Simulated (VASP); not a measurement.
CoPd:

```
CELL_PARAMETERS angstrom
1.34593 0.77707 4.29392
-1.34593 0.77707 4.29392
0.00000 -1.55415 4.29392
ATOMIC_POSITIONS crystal
Pd 0.50000 0.50000 0.50000
Co 0.00000 0.00000 0.00000
```

The cell comes from a database or a generator and needn't be the stable form of this composition.

```yaml
Program: VASP 6.6.1
Task: relaxation of cell and atoms
Functional: PBEsol
Potentials_or_basis: VASP PAW PBE potentials, release 64 (Pd, Co)
Cutoff: 600 eV
k_mesh: 8 × 8 × 8
Occupations: fermi-dirac, width 0.05 eV
Spin: collinear spin, ferromagnetic start
Starting_moments: "[0.0, 2.0] μB"
```

At the start: pressure -10.3 GPa; volume 13.47 Å³/atom.

How do energy, volume and symmetry change on relaxing?

Over 7 steps the energy falls by 24.4 meV/atom and the volume is 12.75 Å³/atom (-5.3 %); space group R-3m (No. 166, to 0.05 Å); moment 2.25 μB per cell.

Step by step:
| step | energy change (eV) | largest force (eV/Å) | pressure (GPa) | volume (Å³) |
| --- | --- | --- | --- | --- |
| 1 | 0.0000 | 0.0000 | -10.25 | 26.95 |
| 2 | 0.0480 | 0.0000 | 18.72 | 23.72 |
| 3 | -0.0488 | 0.0000 | -0.20 | 25.53 |
| 4 | -0.0488 | 0.0000 | -0.05 | 25.50 |
| 5 | -0.0488 | 0.0000 | 0.19 | 25.47 |
| 6 | -0.0488 | 0.0000 | -0.14 | 25.52 |
| 7 | -0.0488 | 0.0000 | -0.07 | 25.51 |

Final structure:
```yaml
crystal:
  lattice:
    - [1.32183, 0.76316, 4.21424]
    - [-1.32183, 0.76316, 4.21424]
    - [0.00000, -1.52632, 4.21424]
  atoms:
    - { symbol: Pd, position: [0.50000, 0.50000, 0.50000] }
    - { symbol: Co, position: [0.00000, 0.00000, 0.00000] }
```

Caveat: the PAW data sets were made with another functional, which shifts forces and pressure a little.

Run time: the PBEsol cell relaxation behind this (2 atoms in its input) took 29 min of wall time on one MPI rank of AMD EPYC 7R43 (Zen 3). Launch command: `mpirun -np 1 vasp_std > vasp.out`. The host was shared with other jobs.
